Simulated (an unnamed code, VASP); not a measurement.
# Cross-check of CaPH5O6 between VASP and the unnamed code, part 3 of 3

Wanted: the spread between two codes on one cell, functional and k mesh. Of the first pair: The structure shown is the start of the unnamed-code relaxation below; VASP solves that cell, so the two are compared at the walk's first step.

VASP 6.6.1 and the unnamed code.

So far. Step 3 (VASP: single point, PBE with D3(BJ), start cell, pair 1): The run ends at a pressure of 5.02 GPa, with forces up to 3.1 eV/Å.

**6. VASP: single point, PBE with D3(BJ), relaxed cell, pair 2**

Level of this step: PBE with D3(BJ); plane waves and PAW (Ca_sv, P, O, H) (VASP).

The same cell, functional, mesh and smearing now go to VASP, with its own data sets.

Input file INCAR:

```
SYSTEM = CaPH5O6
PREC = Accurate
ENCUT = 600
EDIFF = 1E-06
NELM = 120
ISMEAR = -1
SIGMA = 0.05
LREAL = .FALSE.
ALGO = Normal
GGA = PE
IVDW = 12
NBANDS = 76
LORBIT = 11
LWAVE = .FALSE.
LCHARG = .FALSE.
ISIF = 2
LASPH = .TRUE.
GGA_COMPAT = .FALSE.
EFERMI = MIDGAP
KPAR = 4
```

Input file POSCAR:

```
CaPH5O6
1.0
    3.1802078634     -7.5339074193     -0.0274687448
    3.1802078634      7.5339074193     -0.0274687448
   -2.8288487407      0.0000000000      5.0915327162
Ca P O H
2 2 12 10
Direct
    0.0820246234      0.4225229367      0.7510411737
    0.4225229367      0.0820246234      0.2510411737
    0.5932356570      0.9482797847      0.7664894616
    0.9482797847      0.5932356570      0.2664894616
    0.4386979693      0.5415201263      0.0140530952
    0.5415201263      0.4386979693      0.5140530952
    0.9261369024      0.0723748431      0.3796063397
    0.0723748431      0.9261369024      0.8796063397
    0.6217092385      0.1177998370      0.6495608486
    0.1177998370      0.6217092385      0.1495608486
    0.8587579153      0.0707420836      0.9049380004
    0.0707420836      0.8587579153      0.4049380004
    0.4565532909      0.8945585287      0.9369482607
    0.8945585287      0.4565532909      0.4369482607
    0.4060292060      0.6686133756      0.5216416368
    0.6686133756      0.4060292060      0.0216416368
    0.5896131603      0.7212229029      0.1532625209
    0.7212229029      0.5896131603      0.6532625209
    0.5031603257      0.4763713833      0.9940810411
    0.4763713833      0.5031603257      0.4940810411
    0.9179489397      0.0912615025      0.2147530059
    0.0912615025      0.9179489397      0.7147530059
    0.9911735333      0.0056997875      0.3904795980
    0.0056997875      0.9911735333      0.8904795980
    0.2922581206      0.6365340257      0.3617450174
    0.6365340257      0.2922581206      0.8617450174
```

Input file KPOINTS:

```
Automatic mesh
0
Gamma
2 2 2
0 0 0
```

PAW data sets: Ca_sv, P, O and H (PBE family, release 64).

Launch:

```
$ mpirun -np 4 vasp_std
```

The log of the run:

```text
[banner, memory and clock lines left out]
running    4 mpi-ranks, on    1 nodes
[...]
[... a notice as in an earlier step ...]

 LDA part: xc-table for (Slater+PW92), standard interpolation
 POSCAR, INCAR and KPOINTS ok, starting setup
[...]
entering main loop
       N       E                     dE             d eps       ncg     rms          rms(c)
DAV:   1     0.963175356979E+03    0.96318E+03   -0.62992E+04   912   0.158E+03
DAV:   2    -0.852173125526E+02   -0.10484E+04   -0.10102E+04  1080   0.390E+02
DAV:   3    -0.167505839032E+03   -0.82289E+02   -0.81767E+02  1200   0.114E+02
DAV:   4    -0.169844646423E+03   -0.23388E+01   -0.23326E+01  1376   0.170E+01
[...]
DAV:  14    -0.153912965350E+03   -0.96238E-05   -0.65478E-05  1120   0.353E-02    0.158E-02
DAV:  15    -0.153912967663E+03   -0.23124E-05   -0.96839E-06  1000   0.162E-02    0.812E-03
DAV:  16    -0.153912967970E+03   -0.30711E-06   -0.31835E-06   968   0.784E-03
   1 F= -.15667206E+03 E0= -.15667206E+03  d E =0.000000E+00
```

OUTCAR, selected parts (step 6):

```text
 Edisp (eV)   -2.75909

  Total      -0.54769    -0.57929    -0.50937     0.00000     0.00000    -0.04271
  in kB      -3.61395    -3.82243    -3.36106     0.00000     0.00000    -0.28179
  external pressure =       -3.60 kB  Pullay stress =        0.00 kB

 POSITION                                       TOTAL-FORCE (eV/Angst)
 -----------------------------------------------------------------------------------
     -0.52002      2.56528      3.81009        -0.001774     -0.015215     -0.000753
      0.89441     -2.56528      1.26433        -0.001774      0.015215     -0.000753
      2.73406      2.67487      3.86026        -0.016904     -0.006981      0.015866
      4.14848     -2.67487      1.31450        -0.016904      0.006981      0.015866
      3.07754      0.77465      0.04463        -0.012585      0.019561     -0.017170
      1.66312     -0.77465      2.59039        -0.012585     -0.019561     -0.017170
      2.10163     -6.43216      1.90535        -0.013259      0.015999      0.015187
      0.68720      6.43216      4.45112        -0.013259     -0.015999      0.015187
      0.51428     -3.79641      3.28695        -0.059346     -0.036059      0.039517
      1.92871      3.79641      0.74118        -0.059346      0.036059      0.039517
      0.39607     -5.93684      4.58199        -0.047505      0.021623     -0.022060
      1.81049      5.93684      2.03622        -0.047505     -0.021623     -0.022060
      1.64633      3.29989      4.73339         0.070859     -0.037050     -0.050981
      3.06076     -3.29989      2.18762         0.070859      0.037050     -0.050981
[...]
-----------------------------------------------------------------------------------
    total drift:                               -0.000617     -0.000000      0.001762

  FREE ENERGIE OF THE ION-ELECTRON SYSTEM (eV)
  ---------------------------------------------------
  free  energy   TOTEN  =      -156.6720623207 eV

  energy  without entropy=     -156.6720623207  energy(sigma->0) =     -156.67206232

[... 1 part as in an earlier step ...]

[... 2 further parts left out ...]
[key lines of the parts left out:]
E-fermi :   2.8987
```

The run ends at a pressure of -0.36 GPa, with forces up to 0.11 eV/Å.

**7. Differences**

What differs besides the data sets and the points named for the pairs above, as far as they apply: the cutoff is 420 eV in the unnamed code and 600 eV in VASP; the unnamed code's pressure holds a Pulay correction, VASP's none. Total energies have different zeros and are not compared.

The two programs side by side:

```csv
quantity,unnamed code,VASP,difference
pressure (GPa),-0.05,-0.36,+0.31
gap on the k mesh (eV),5.540,5.532,+0.008
```

Forces on 7 of the 26 atoms, those with the largest forces and the largest differences (eV/Å; atoms numbered as in POSCAR):

```csv
atom,"unnamed code x, y, z","VASP x, y, z"
O13,"0.001, -0.001, -0.001","0.071, -0.037, -0.051"
O14,"0.001, 0.001, -0.001","0.071, 0.037, -0.051"
O15,"0.002, -0.005, 0.001","0.053, 0.009, 0.097"
O16,"0.002, 0.005, 0.001","0.053, -0.009, 0.097"
H19,"0.001, -0.002, 0.000","-0.021, -0.087, -0.029"
H20,"0.001, 0.002, 0.000","-0.021, 0.087, -0.029"
H24,"0.000, -0.001, 0.001","-0.017, 0.079, 0.034"
```

The forces differ by 42 meV/Å r.m.s., where the r.m.s. force is 0.002 eV/Å in the unnamed code and 0.043 eV/Å in VASP: the atoms lie near their places of rest in the unnamed code, so a percentage would say little (all taken over all components). A gap on the mesh is an upper bound, since the band edges may lie between its points.

**8. Results**

```yaml
r_m_s_force_difference_single_point_pbe_with_d3_bj_start_cell_pair_1: 7.1 % of the r.m.s. force
r_m_s_force_difference_single_point_pbe_with_d3_bj_relaxed_cell_pair_2: 42 meV/Å
```

What this shows: The r.m.s. force difference is 42 meV/Å (single point, PBE with D3(BJ), relaxed cell, pair 2), beyond the 12 meV/Å picked in this series as the mark of a large difference. What causes the difference of the single point, PBE with D3(BJ), start cell, pair 1 pair stays open here. What causes the difference of the single point, PBE with D3(BJ), relaxed cell, pair 2 pair stays open here. Such differences can come from data sets, numerical settings and the points named under the comparisons, not from the functional's error against experiment.

[Lines on the potential files, build, host, timing and source positions are cut from VASP's logs without a mark.]

[Logs are printed without paths, hosts, clocks, repeated set-up lines and the standing remarks that a program may print on its own settings, such as how far it seeks lower states.]

[Hosts, paths, dates, database ids (printed as entryN), source tags and the programs' standing remarks are cut or masked in the printed files.]

[VASP runs that did not converge can be left out without a line of their own.]
